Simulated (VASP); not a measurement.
# YPt2 (Fd-3m) in VASP: notebook

Runs on YPt2. Level: r2SCAN. Tasks: single point.

All numbers are computed with VASP 6.6.1; they aren't measurements. Logs are shortened: lines on timing, memory, paths and dates and some standing lists are left out, and cuts for length are marked.

## 1. The cell of the first run

Symmetry: Fd-3m, No. 227, cubic system. The conventional cell has a = 7.648 Å, b = 7.648 Å, c = 7.648 Å, α = 90.00°, β = 90.00°, γ = 90.00°. Y (site symmetry -43m) has 12 Pt at 3.17 Å and 4 Y at 3.31 Å within 4.2 Å. Within 3.6 Å of Pt (site symmetry -3m) lie 6 Pt at 2.70 Å and 6 Y at 3.17 Å.

## 2. Single point, r2SCAN

Contents of POSCAR:

```
YPt2
1.0
    0.0000000000      3.8239715131      3.8239715131
    3.8239715131      0.0000000000      3.8239715131
    3.8239715131      3.8239715131      0.0000000000
Y Pt
2 4
Direct
    0.0000000000      0.0000000000      0.0000000000
    0.2500000000      0.2500000000      0.2500000000
    0.6250000000      0.6250000000      0.6250000000
    0.1250000000      0.6250000000      0.6250000000
    0.6250000000      0.6250000000      0.1250000000
    0.6250000000      0.1250000000      0.6250000000
```

Contents of INCAR.step1:

```
PREC = Accurate
ENCUT = 520
ISMEAR = -1
SIGMA = 0.1
LREAL = F
LASPH = T
NELM = 60
NBANDS = 40
GGA = PE
ALGO = Normal
EDIFF = 1E-4
LWAVE = T
LCHARG = F
```

Contents of INCAR.step2:

```
PREC = Accurate
ENCUT = 520
EDIFF = 1E-6
ISMEAR = -1
SIGMA = 0.1
LREAL = F
LASPH = T
NELM = 60
ALGO = Normal
ISIF = 2
LWAVE = F
LCHARG = F
METAGGA = R2SCAN
LMIXTAU = T
NBANDS = 40
ISTART = 1
```

Contents of KPOINTS:

```
Automatic mesh
0
Gamma
  7 7 7
```

Potentials or basis: VASP PAW PBE potentials, release 64 (Y_sv, Pt).

On the command line:

```
> cat potpaw_PBE.64/Y_sv/POTCAR potpaw_PBE.64/Pt/POTCAR > POTCAR
> cp INCAR.step1 INCAR
> mpirun -np 1 vasp_std > vasp.out
> cp INCAR.step2 INCAR
> mpirun -np 1 vasp_std > vasp.out
```

OUTCAR:

```text
PREC = Accurate
   ENCUT = 520
   EDIFF = 1E-6
   ISMEAR = -1
   LREAL = F
   LASPH = T
   NELM = 60
   ISIF = 2
   METAGGA = R2SCAN
   ISTART = 1

 ion  position               nearest neighbor table
   1  0.000  0.000  0.000-   5 3.17   6 3.17   4 3.17   5 3.17   3 3.17   4 3.17   6 3.17   3 3.17
                             3 3.17   4 3.17   5 3.17   6 3.17   2 3.31   2 3.31   2 3.31   2 3.31
   2  0.250  0.250  0.250-   3 3.17   4 3.17   6 3.17   4 3.17   5 3.17   5 3.17   6 3.17   4 3.17
                             5 3.17   3 3.17   6 3.17   3 3.17   1 3.31   1 3.31   1 3.31   1 3.31
   3  0.625  0.625  0.625-   4 2.70   5 2.70   6 2.70   5 2.70   6 2.70   4 2.70   1 3.17   2 3.17
                             1 3.17   2 3.17   1 3.17   2 3.17
   4  0.125  0.625  0.625-   3 2.70   5 2.70   6 2.70   3 2.70   5 2.70   6 2.70   2 3.17   1 3.17
                             2 3.17   1 3.17   1 3.17   2 3.17
   5  0.625  0.625  0.125-   3 2.70   3 2.70   4 2.70   6 2.70   6 2.70   4 2.70   1 3.17   2 3.17
                             1 3.17   2 3.17   1 3.17   2 3.17
   6  0.625  0.125  0.625-   3 2.70   5 2.70   3 2.70   4 2.70   5 2.70   4 2.70   1 3.17   2 3.17
                             1 3.17   2 3.17   1 3.17   2 3.17

  LATTYP: Found a face centered cubic cell.
 ALAT       =     7.6479430262

  Lattice vectors:

 A1 = (   0.0000000000,   3.8239715131,   3.8239715131)
 A2 = (   3.8239715131,   0.0000000000,   3.8239715131)
 A3 = (   3.8239715131,   3.8239715131,   0.0000000000)

Analysis of symmetry for initial positions (statically):
=====================================================================
 Subroutine PRICEL returns:
 Original cell was already a primitive cell.

 Routine SETGRP: Setting up the symmetry group for a
 face centered cubic supercell.

 Subroutine GETGRP returns: Found 48 space group operations
 (whereof 24 operations were pure point group operations)
 out of a pool of 48 trial point group operations.

The static configuration has the point symmetry T_d .
 The point group associated with its full space group is O_h .

Analysis of symmetry for dynamics (positions and initial velocities):
=====================================================================
 Subroutine PRICEL returns:
 Original cell was already a primitive cell.

 Routine SETGRP: Setting up the symmetry group for a
 face centered cubic supercell.

 Subroutine GETGRP returns: Found 48 space group operations
 (whereof 24 operations were pure point group operations)
 out of a pool of 48 trial point group operations.

The dynamic configuration has the point symmetry T_d .
 The point group associated with its full space group is O_h .

 Subroutine INISYM returns: Found 48 space group operations
 (whereof 24 operations are pure point group operations),
 and found     1 'primitive' translations

----------------------------------------------------------------------------------------

                                     Primitive cell

  volume of cell :     111.8340

  direct lattice vectors                    reciprocal lattice vectors
     0.000000000  3.823971513  3.823971513    -0.130754112  0.130754112  0.130754112
     3.823971513  0.000000000  3.823971513     0.130754112 -0.130754112  0.130754112
     3.823971513  3.823971513  0.000000000     0.130754112  0.130754112 -0.130754112

  length of vectors
     5.407912376  5.407912376  5.407912376     0.226472766  0.226472766  0.226472766

  position of ions in fractional coordinates (direct lattice)
     0.000000000  0.000000000  0.000000000
     0.250000000  0.250000000  0.250000000
     0.625000000  0.625000000  0.625000000
     0.125000000  0.625000000  0.625000000
     0.625000000  0.625000000  0.125000000
     0.625000000  0.125000000  0.625000000

  ion indices of the primitive-cell ions
   primitive index   ion index
                 1           1
                 2           2
                 3           3
                 4           4
                 5           5
                 6           6

----------------------------------------------------------------------------------------

 KPOINTS: Automatic mesh

Automatic generation of k-mesh.
 Grid dimensions read from file:
 generate k-points for:    7    7    7

 Generating k-lattice:

  Cartesian coordinates                     Fractional coordinates (reciprocal lattice)
    -0.018679159  0.018679159  0.018679159     0.142857143  0.000000000  0.000000000
     0.018679159 -0.018679159  0.018679159     0.000000000  0.142857143  0.000000000
     0.018679159  0.018679159 -0.018679159     0.000000000  0.000000000  0.142857143

  Length of vectors
     0.032353252  0.032353252  0.032353252

  Shift w.r.t. Gamma in fractional coordinates (k-lattice)
     0.000000000  0.000000000  0.000000000

 Subroutine IBZKPT returns following result:
 ===========================================

 Found     20 irreducible k-points:

 Following reciprocal coordinates:
            Coordinates               Weight
  0.000000  0.000000  0.000000      1.000000
  0.142857  0.000000  0.000000      8.000000
  0.285714  0.000000  0.000000      8.000000
  0.428571  0.000000  0.000000      8.000000
  0.142857  0.142857  0.000000      6.000000
  0.285714  0.142857  0.000000     24.000000
[... 12 lines left out ...]
 -0.428571  0.428571  0.142857     24.000000
 -0.285714  0.428571  0.142857     24.000000
   k-points           NKPTS =     20   k-points in BZ     NKDIM =     20   number of bands    NBANDS=     40
   number of dos      NEDOS =    301   number of ions     NIONS =      6
   total plane-waves  NPLWV =  64000
   dimension x,y,z NGX =    40 NGY =   40 NGZ =   40
   dimension x,y,z NGXF=    80 NGYF=   80 NGZF=   80
   ions per type =               2   4
   NGX,Y,Z   is equivalent  to a cutoff of  12.30, 12.30, 12.30 a.u.
   NGXF,Y,Z  is equivalent  to a cutoff of  24.59, 24.59, 24.59 a.u.
 SYSTEM =  unknown system
   PREC   = accura    normal or accurate (medium, high low for compatibility)
   ISTART =      1    job   : 0-new  1-cont  2-samecut
   ICHARG =      0    charge: 1-file 2-atom 10-const
   ISPIN  =      1    spin polarized calculation?
   LNONCOLLINEAR =      F non collinear calculations
   LSORBIT =      F    spin-orbit coupling
   LASPH  =      T    aspherical Exc in radial PAW
   ENCUT  =  520.0 eV  38.22 Ry    6.18 a.u.  10.06 10.06 10.06*2*pi/ulx,y,z
   NELM   =     60;   NELMIN=  2; NELMDL=  0     # of ELM steps
   EDIFF  = 0.1E-05   stopping-criterion for ELM
   LREAL  =      F    real-space projection
   EDIFFG = 0.1E-04   stopping-criterion for IOM
   NSW    =      0    number of steps for IOM
   IBRION =     -1    ionic relax: 0-MD 1-quasi-New 2-CG
   NFREE  =      0    steps in history (QN), initial steepest desc. (CG)
   ISIF   =      2    stress and relaxation
   ISYM   =      2    0-nonsym 1-usesym 2-fastsym
   POTIM  = 0.5000    time-step for ionic-motion
   TEBEG  =    0.0;   TEEND  =   0.0 temperature during run
   PSTRESS=    0.0 pullay stress
   NELECT =      62.0000    total number of electrons
   NUPDOWN=      -1.0000    fix difference up-down
   EMIN   =  10.00;   EMAX   =-10.00  energy-range for DOS
   EFERMI =   0.00;   METHOD = LEGACY
   ISMEAR =    -1;   SIGMA  =   0.10  broadening in eV -4-tet -1-fermi 0-gaus
   EFERMI_NEDOS =   21; number of points for ismear=-14 and -15
   IALGO  =     38    algorithm
   IMIX   =      4    mixing-type and parameters
     AMIX     =   0.40;   BMIX     =  1.00
     AMIX_MAG =   1.60;   BMIX_MAG =  1.00
  volume/ion in A,a.u.               =      18.64       125.78
  Fermi-wavevector in a.u.,A,eV,Ry     =   1.344871  2.541438 24.608572  1.808679
  Thomas-Fermi vector in A             =   2.472830
   LORBIT       =      0    0 simple, 1 ext, 2 COOP (PROOUT), +10 PAW based schemes
   METAGGA = R2SCAN    functional components
   LHFCALC =     F    Hartree Fock is set to
   AEXX    =    0.0000 exact exchange contribution
   IVDW    =     0    specifies the selected vdW correction
   LEPSILON=     F    determine dielectric tensor
   LRPA    =     F    only Hartree local field effects (RPA)
 non-spin polarized calculation
  energy-cutoff  :      520.00
  volume of cell :      111.83
 maximum number of plane-waves:      3027
   NGX = 21   NGY = 21   NGZ = 21

 number of electron      61.9999997 magnetization

 Free energy of the ion-electron system (eV)
  ---------------------------------------------------
  ext. energy  EPLUGINS =         0.00000000
  ---------------------------------------------------
  free energy    TOTEN  =      -253.74669942 eV

  energy without entropy =     -253.64272404  energy(sigma->0) =     -253.69471173

 E-fermi :   8.2339     XC(G=0): -13.0184

 val. band max:        8.2127743125   @ k =   0.2857   0.0000   0.0000
 cond. band min:       8.2602243298   @ k =   0.2857   0.1429   0.0000
 fundamental gap:      0.0474500173
 Fermi energy:         8.2338673243

 k-point     1 :       0.0000    0.0000    0.0000
  band No.  band energies     occupation
      1     -36.3190      2.00000
      2     -36.2043      2.00000
      3     -15.7894      2.00000
      4     -15.7894      2.00000
      5     -15.7894      2.00000
      6     -15.4727      2.00000
[... 32 lines left out ...]
     39      13.3347      0.00000
     40      13.3347      0.00000

 k-point     2 :       0.1429    0.0000    0.0000
  band No.  band energies     occupation
      1     -36.3147      2.00000
      2     -36.2085      2.00000
      3     -15.7952      2.00000
      4     -15.7952      2.00000
      5     -15.7867      2.00000
      6     -15.4791      2.00000
[... 32 lines left out ...]
     39      13.1884      0.00000
     40      13.1884      0.00000

 k-point     3 :       0.2857    0.0000    0.0000
  band No.  band energies     occupation
      1     -36.3034      2.00000
      2     -36.2196      2.00000
      3     -15.8072      2.00000
      4     -15.8072      2.00000
      5     -15.7890      2.00000
      6     -15.4841      2.00000
[... 32 lines left out ...]
     39      13.0082      0.00000
     40      13.0082      0.00000

 k-point     4 :       0.4286    0.0000    0.0000
  band No.  band energies     occupation
      1     -36.2917      2.00000
      2     -36.2311      2.00000
      3     -15.8160      2.00000
      4     -15.8160      2.00000
      5     -15.7995      2.00000
      6     -15.4787      2.00000
[... 32 lines left out ...]
     39      13.0786      0.00000
     40      13.1247      0.00000
[... 600 lines left out ...]
     39      12.1286      0.00000
     40      12.8807      0.00000

 k-point    19 :      -0.4286    0.4286    0.1429
  band No.  band energies     occupation
      1     -36.2727      2.00000
      2     -36.2500      2.00000
      3     -15.8622      2.00000
      4     -15.8535      2.00000
      5     -15.6682      2.00000
      6     -15.6016      2.00000
[... 32 lines left out ...]
     39      12.3191      0.00000
     40      12.5325      0.00000

 k-point    20 :      -0.2857    0.4286    0.1429
  band No.  band energies     occupation
      1     -36.2692      2.00000
      2     -36.2535      2.00000
      3     -15.8711      2.00000
      4     -15.8508      2.00000
      5     -15.6669      2.00000
      6     -15.5995      2.00000
[... 32 lines left out ...]
     39      12.1269      0.00000
     40      12.4942      0.00000

------------------------ aborting loop because EDIFF is reached ----------------------------------------

  FORCE on cell =-STRESS in cart. coord.  units (eV):
  Direction    XX          YY          ZZ          XY          YZ          ZX
  --------------------------------------------------------------------------------------
  -------------------------------------------------------------------------------------
  Total        0.1503270      0.1503270      0.1503270     -0.0000000     -0.0000000     -0.0000000
  in kB        2.1536420      2.1536420      2.1536420     -0.0000000     -0.0000000     -0.0000000
  external PRESSURE =       2.1536420 kB  Pullay stress =       0.0000000 kB

 VOLUME and BASIS-vectors are now :
 -----------------------------------------------------------------------------
  energy-cutoff  :      520.00
  volume of cell :      111.83
      direct lattice vectors                 reciprocal lattice vectors
     0.000000000  3.823971513  3.823971513    -0.130754112  0.130754112  0.130754112
     3.823971513  0.000000000  3.823971513     0.130754112 -0.130754112  0.130754112
     3.823971513  3.823971513  0.000000000     0.130754112  0.130754112 -0.130754112

 POSITION                                       TOTAL-FORCE (eV/Angst)
 -----------------------------------------------------------------------------------
      0.00000      0.00000      0.00000         0.000000      0.000000      0.000000
      1.91199      1.91199      1.91199         0.000000     -0.000000      0.000000
      4.77996      4.77996      4.77996        -0.000000      0.000000     -0.000000
      4.77996      2.86798      2.86798        -0.000000      0.000000     -0.000000
      2.86798      2.86798      4.77996        -0.000000      0.000000     -0.000000
      2.86798      4.77996      2.86798        -0.000000      0.000000     -0.000000
 -----------------------------------------------------------------------------------
    total drift:                                0.000000      0.000000      0.000000

  FREE ENERGIE OF THE ION-ELECTRON SYSTEM (eV)
  ---------------------------------------------------
  free  energy   TOTEN  =      -253.7466994220 eV

  energy  without entropy=     -253.6427240363  energy(sigma->0) =     -253.69471173
```

It took 3.6 min on 1 thread of Intel Xeon 6975P-C (Granite Rapids), shared host; peak memory 0.31 GiB.

Results:

```
Free energy            : -253.7467 eV
Pressure               : 0.2 GPa
Band gap on the k mesh : zero (bands 31 and 32 overlap by 0.75 eV)
```

Caveat: the PAW data sets were made with another functional, which shifts forces and pressure a little; spin-orbit coupling is left out, which moves the levels of the heavy elements.

(Continued in part 2 of 3.)

The gap in the log of VASP goes by the Fermi energy; the results here count the filled bands.